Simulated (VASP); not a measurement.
# CaV2O6 (CaV2O6 (C2/m)) (C2/m) in VASP: single point with PBEsol

Aim: the single point of CaV2O6 (CaV2O6 (C2/m)) with PBEsol.

All numbers are computed with VASP 6.6.1; they aren't measurements. Logs are shortened: lines on timing, memory, paths and dates and some standing lists are left out, and cuts for length are marked.

**1. The cell of the first run**

Symmetry: C2/m, No. 12, monoclinic system. The conventional cell has a = 10.396 Å, b = 3.617 Å, c = 7.166 Å, α = 90.00°, β = 102.12°, γ = 90.00°. Within 3.1 Å of Ca (site symmetry 2/m) lie 6 O at 2.31 to 2.34 Å. V (site symmetry m) has 5 O at 1.62 to 1.99 Å within 2.2 Å. Within 2.5 Å of O (site symmetry m) lie 3 V at 1.89 to 1.99 Å and 2 O at 2.32 Å. O (site symmetry m) has 1 V at 1.68 Å within 2.2 Å. Within 2.2 Å of O (site symmetry m) lie 1 V at 1.62 Å.

**2. Single point, PBEsol**

INCAR reads:

```
PREC     = Accurate       # precision mode
ENCUT    = 520            # plane-wave cutoff, eV
EDIFF    = 1E-6           # SCF threshold, eV
ISMEAR   = -1             # smearing method
SIGMA    = 0.01           # smearing width, eV
LREAL    = Auto         
LASPH    = T              # aspherical terms in the spheres
NELM     = 60             # most SCF steps
ALGO     = Normal         # electronic algorithm
ISIF     = 2              # what is computed and relaxed
LWAVE    = F              # write WAVECAR
LCHARG   = T              # write CHGCAR
GGA      = PS             # functional
LELF     = T              # ELF
LVHAR    = T            
NBANDS   = 168            # bands
```

KPOINTS reads:

```
regular mesh
0
Gamma
  1 1 1
```

POSCAR reads:

```
CaV2O6
1.0
   -1.6464331407      3.6173979446      6.9743568147
    8.7476714780      0.0000000000      7.1848504977
   10.3941046187      3.6173979446      0.2104936831
Ca V O
4 8 24
Direct
    0.0000000000      0.0000000000      0.0000000000
    0.0000000000      0.0000000000      0.5000000000
    0.5000000000      0.5000000000      0.0000000000
    0.5000000000      0.5000000000      0.5000000000
    0.2147806030      0.4599957888      0.2852193970
    0.2147806030      0.4599957888      0.7852193970
    0.7147806030      0.9599957888      0.2852193970
    0.7147806030      0.9599957888      0.7852193970
    0.2852193970      0.0400042112      0.2147806030
    0.2852193970      0.0400042112      0.7147806030
    0.7852193970      0.5400042112      0.2147806030
    0.7852193970      0.5400042112      0.7147806030
    0.4221583907      0.1815140663      0.0778416093
    0.4221583907      0.1815140663      0.5778416093
    0.9221583907      0.6815140663      0.0778416093
    0.9221583907      0.6815140663      0.5778416093
    0.0778416093      0.3184859337      0.4221583907
    0.0778416093      0.3184859337      0.9221583907
    0.5778416093      0.8184859337      0.4221583907
    0.5778416093      0.8184859337      0.9221583907
    0.2468831726      0.6180007453      0.2531168274
    0.2468831726      0.6180007453      0.7531168274
    0.7468831726      0.1180007453      0.2531168274
    0.7468831726      0.1180007453      0.7531168274
    0.3203231370      0.4282101063      0.1796768630
    0.3203231370      0.4282101063      0.6796768630
    0.8203231370      0.9282101063      0.1796768630
    0.8203231370      0.9282101063      0.6796768630
    0.2531168274      0.8819992547      0.2468831726
    0.2531168274      0.8819992547      0.7468831726
    0.7531168274      0.3819992547      0.2468831726
    0.7531168274      0.3819992547      0.7468831726
    0.1796768630      0.0717898937      0.3203231370
    0.1796768630      0.0717898937      0.8203231370
    0.6796768630      0.5717898937      0.3203231370
    0.6796768630      0.5717898937      0.8203231370
```

Potentials or basis: VASP PAW PBE potentials, release 64 (Ca_sv, V_sv, O).

Launch:

```console
$ cat potpaw_PBE.64/Ca_sv/POTCAR potpaw_PBE.64/V_sv/POTCAR potpaw_PBE.64/O/POTCAR > POTCAR
$ mpirun -np 1 vasp_gam > vasp.out
```

OUTCAR:

```text
PREC = Accurate
   ENCUT = 520
   EDIFF = 1E-6
   ISMEAR = -1
   LREAL = Auto
   LASPH = T
   NELM = 60
   ISIF = 2
   GGA = PS

 ion  position               nearest neighbor table
   1  0.000  0.000  0.000-  27 2.31  34 2.31  32 2.34  21 2.34  24 2.34  29 2.34
   2  0.000  0.000  0.500-  28 2.31  33 2.31  31 2.34  22 2.34  23 2.34  30 2.34
   3  0.500  0.500  0.000-  25 2.31  36 2.31  30 2.34  23 2.34  31 2.34  22 2.34
   4  0.500  0.500  0.500-  26 2.31  35 2.31  29 2.34  24 2.34  32 2.34  21 2.34
   5  0.215  0.460  0.285-  25 1.62  21 1.68  14 1.89  15 1.89  17 1.99
   6  0.215  0.460  0.785-  26 1.62  22 1.68  13 1.89  16 1.89  18 1.99
   7  0.715  0.960  0.285-  27 1.62  23 1.68  16 1.89  13 1.89  19 1.99
   8  0.715  0.960  0.785-  28 1.62  24 1.68  15 1.89  14 1.89  20 1.99
   9  0.285  0.040  0.215-  33 1.62  29 1.68  18 1.89  19 1.89  13 1.99
  10  0.285  0.040  0.715-  34 1.62  30 1.68  17 1.89  20 1.89  14 1.99
  11  0.785  0.540  0.215-  35 1.62  31 1.68  20 1.89  17 1.89  15 1.99
  12  0.785  0.540  0.715-  36 1.62  32 1.68  19 1.89  18 1.89  16 1.99
  13  0.422  0.182  0.078-   6 1.89   7 1.89   9 1.99
  14  0.422  0.182  0.578-   5 1.89   8 1.89  10 1.99
  15  0.922  0.682  0.078-   8 1.89   5 1.89  11 1.99
  16  0.922  0.682  0.578-   7 1.89   6 1.89  12 1.99
  17  0.078  0.318  0.422-  10 1.89  11 1.89   5 1.99
[... 28 lines left out ...]
 A1 = (   1.6464331407,  -3.6173979446,  -6.9743568147)
 A2 = (   1.6464331407,   3.6173979446,  -6.9743568146)
 A3 = (   8.7476714780,   0.0000000000,   7.1848504977)

Analysis of symmetry for initial positions (statically):
=====================================================================
 Subroutine PRICEL returns following result:

  LATTYP: Found a base centered monoclinic cell.
 ALAT       =    10.3962357810
 B/A-ratio  =     0.3479526649
 C/A-ratio  =     0.6892935766
 COS(beta)  =    -0.2100017861

  Lattice vectors:

 A1 = (   5.1970523093,  -1.8086989723,   0.1052468415)
 A2 = (   5.1970523094,   1.8086989723,   0.1052468416)
 A3 = (  -1.6464331407,   0.0000000000,   6.9743568146)

   4 primitive cells build up your supercell.

 Routine SETGRP: Setting up the symmetry group for a
 base centered monoclinic supercell.

 Subroutine GETGRP returns: Found  4 space group operations
 (whereof  4 operations were pure point group operations)
 out of a pool of  4 trial point group operations.

The static configuration has the point symmetry C_2h.

Analysis of symmetry for dynamics (positions and initial velocities):
=====================================================================
 Subroutine PRICEL returns following result:

[... 118 lines left out ...]
   ISYM   =      2    0-nonsym 1-usesym 2-fastsym
   POTIM  = 0.5000    time-step for ionic-motion
   TEBEG  =    0.0;   TEEND  =   0.0 temperature during run
   PSTRESS=    0.0 pullay stress
   NELECT =     288.0000    total number of electrons
   NUPDOWN=      -1.0000    fix difference up-down
   EMIN   =  10.00;   EMAX   =-10.00  energy-range for DOS
   EFERMI =   0.00;   METHOD = LEGACY
   ISMEAR =    -1;   SIGMA  =   0.01  broadening in eV -4-tet -1-fermi 0-gaus
   EFERMI_NEDOS =   21; number of points for ismear=-14 and -15
   IALGO  =     38    algorithm
   IMIX   =      4    mixing-type and parameters
     AMIX     =   0.40;   BMIX     =  1.00
     AMIX_MAG =   1.60;   BMIX_MAG =  1.00
  volume/ion in A,a.u.               =      14.64        98.78
  Fermi-wavevector in a.u.,A,eV,Ry     =   1.338472  2.529346 24.374948  1.791508
  Thomas-Fermi vector in A             =   2.466940
   LORBIT       =      0    0 simple, 1 ext, 2 COOP (PROOUT), +10 PAW based schemes
   GGA     = PS    functional components
   LHFCALC =     F    Hartree Fock is set to
   AEXX    =    0.0000 exact exchange contribution
   IVDW    =     0    specifies the selected vdW correction
   LEPSILON=     F    determine dielectric tensor
   LRPA    =     F    only Hartree local field effects (RPA)
 non-spin polarized calculation
  energy-cutoff  :      520.00
  volume of cell :      526.97
 maximum number of plane-waves:      7081
 NGX is ok and might be reduce to    60
   NGX = 29   NGY = 43   NGZ = 41

 number of electron     288.0000046 magnetization

 Free energy of the ion-electron system (eV)
  ---------------------------------------------------
  ext. energy  EPLUGINS =         0.00000000
  ---------------------------------------------------
  free energy    TOTEN  =      -306.35103463 eV

  energy without entropy =     -306.35103463  energy(sigma->0) =     -306.35103463

 E-fermi :   0.6038     XC(G=0):  -9.3667

 val. band max:        0.1682408234   @ k =   0.0000   0.0000   0.0000
 cond. band min:       3.0548468716   @ k =   0.0000   0.0000   0.0000
 fundamental gap:      2.8866060482
 Fermi energy:         0.6038246171

 k-point     1 :       0.0000    0.0000    0.0000
  band No.  band energies     occupation
      1     -63.2761      2.00000
      2     -63.2761      2.00000
      3     -63.2679      2.00000
      4     -63.2679      2.00000
      5     -63.2679      2.00000
      6     -63.2679      2.00000
[... 148 lines left out ...]
    155       4.1706      0.00000
    156       4.2007      0.00000
 [bands above 156 left out]

------------------------ aborting loop because EDIFF is reached ----------------------------------------

  FORCE on cell =-STRESS in cart. coord.  units (eV):
  Direction    XX          YY          ZZ          XY          YZ          ZX
  --------------------------------------------------------------------------------------
  -------------------------------------------------------------------------------------
  Total        5.5388341     -6.1595874      4.4430543     -0.0000000     -0.0000000     -0.0831558
  in kB       16.8399239    -18.7272234     13.5083838     -0.0000000     -0.0000000     -0.2528218
  external PRESSURE =       3.8736948 kB  Pullay stress =       0.0000000 kB

 VOLUME and BASIS-vectors are now :
 -----------------------------------------------------------------------------
  energy-cutoff  :      520.00
  volume of cell :      526.97
      direct lattice vectors                 reciprocal lattice vectors
    -1.646433141  3.617397945  6.974356815    -0.049320243  0.138220900  0.060048192
     8.747671478  0.000000000  7.184850498     0.046430385 -0.138220900  0.082651998
    10.394104619  3.617397945  0.210493683     0.049320243  0.138220900 -0.060048192

 POSITION                                       TOTAL-FORCE (eV/Angst)
 -----------------------------------------------------------------------------------
      0.00000      0.00000      0.00000         0.000000     -0.000000      0.000000
      5.19705      1.80870      0.10525         0.000000     -0.000000      0.000000
      3.55062      1.80870      7.07960         0.000000     -0.000000      0.000000
      8.74767      3.61740      7.18485         0.000000      0.000000      0.000000
      6.63487      1.80870      4.86299         0.218640      0.000000     -0.029055
     11.83192      3.61740      4.96824         0.218640      0.000000     -0.029055
[... 28 lines left out ...]
      7.21226      3.61740      8.91596         0.337666      0.000000     -0.068413
     12.40931      5.42610      9.02121         0.337666      0.000000     -0.068413
 -----------------------------------------------------------------------------------
    total drift:                                0.000000     -0.000000      0.000000

  FREE ENERGIE OF THE ION-ELECTRON SYSTEM (eV)
  ---------------------------------------------------
  free  energy   TOTEN  =      -306.3510346257 eV

  energy  without entropy=     -306.3510346257  energy(sigma->0) =     -306.35103463
```

Wall time 8.3 min (1 thread of Intel Xeon Platinum 8488C (Sapphire Rapids), shared host); peak memory 0.81 GiB.

What came out:

| Quantity | Value |
| --- | --- |
| Free energy | -306.3510 eV |
| Pressure | 0.4 GPa |
| Largest force | 0.346 eV/Å |
| Band gap on the k mesh | 2.89 eV |

Forces on the atoms (eV/Å):
```
Ca   0.000  0.000  0.000
Ca   0.000  0.000  0.000
Ca   0.000  0.000  0.000
Ca   0.000  0.000  0.000
V    0.219  0.000 -0.029
V    0.219  0.000 -0.029
V    0.219  0.000 -0.029
V    0.219  0.000 -0.029
V   -0.219  0.000  0.029
V   -0.219  0.000  0.029
V   -0.219  0.000  0.029
V   -0.219  0.000  0.029
O   -0.104  0.000  0.330
O   -0.104  0.000  0.330
O   -0.104  0.000  0.330
O   -0.104  0.000  0.330
O    0.104  0.000 -0.330
O    0.104  0.000 -0.330
O    0.104  0.000 -0.330
O    0.104  0.000 -0.330
O    0.088  0.000  0.088
O    0.088  0.000  0.088
O    0.088  0.000  0.088
O    0.088  0.000  0.088
O   -0.338  0.000  0.068
O   -0.338  0.000  0.068
O   -0.338  0.000  0.068
O   -0.338  0.000  0.068
O   -0.088  0.000 -0.088
O   -0.088  0.000 -0.088
O   -0.088  0.000 -0.088
O   -0.088  0.000 -0.088
O    0.338  0.000 -0.068
O    0.338  0.000 -0.068
O    0.338  0.000 -0.068
O    0.338  0.000 -0.068
```

Caveat: the k points lie up to 1.05 Å⁻¹ apart; the PAW data sets were made with another functional, which shifts forces and pressure a little.
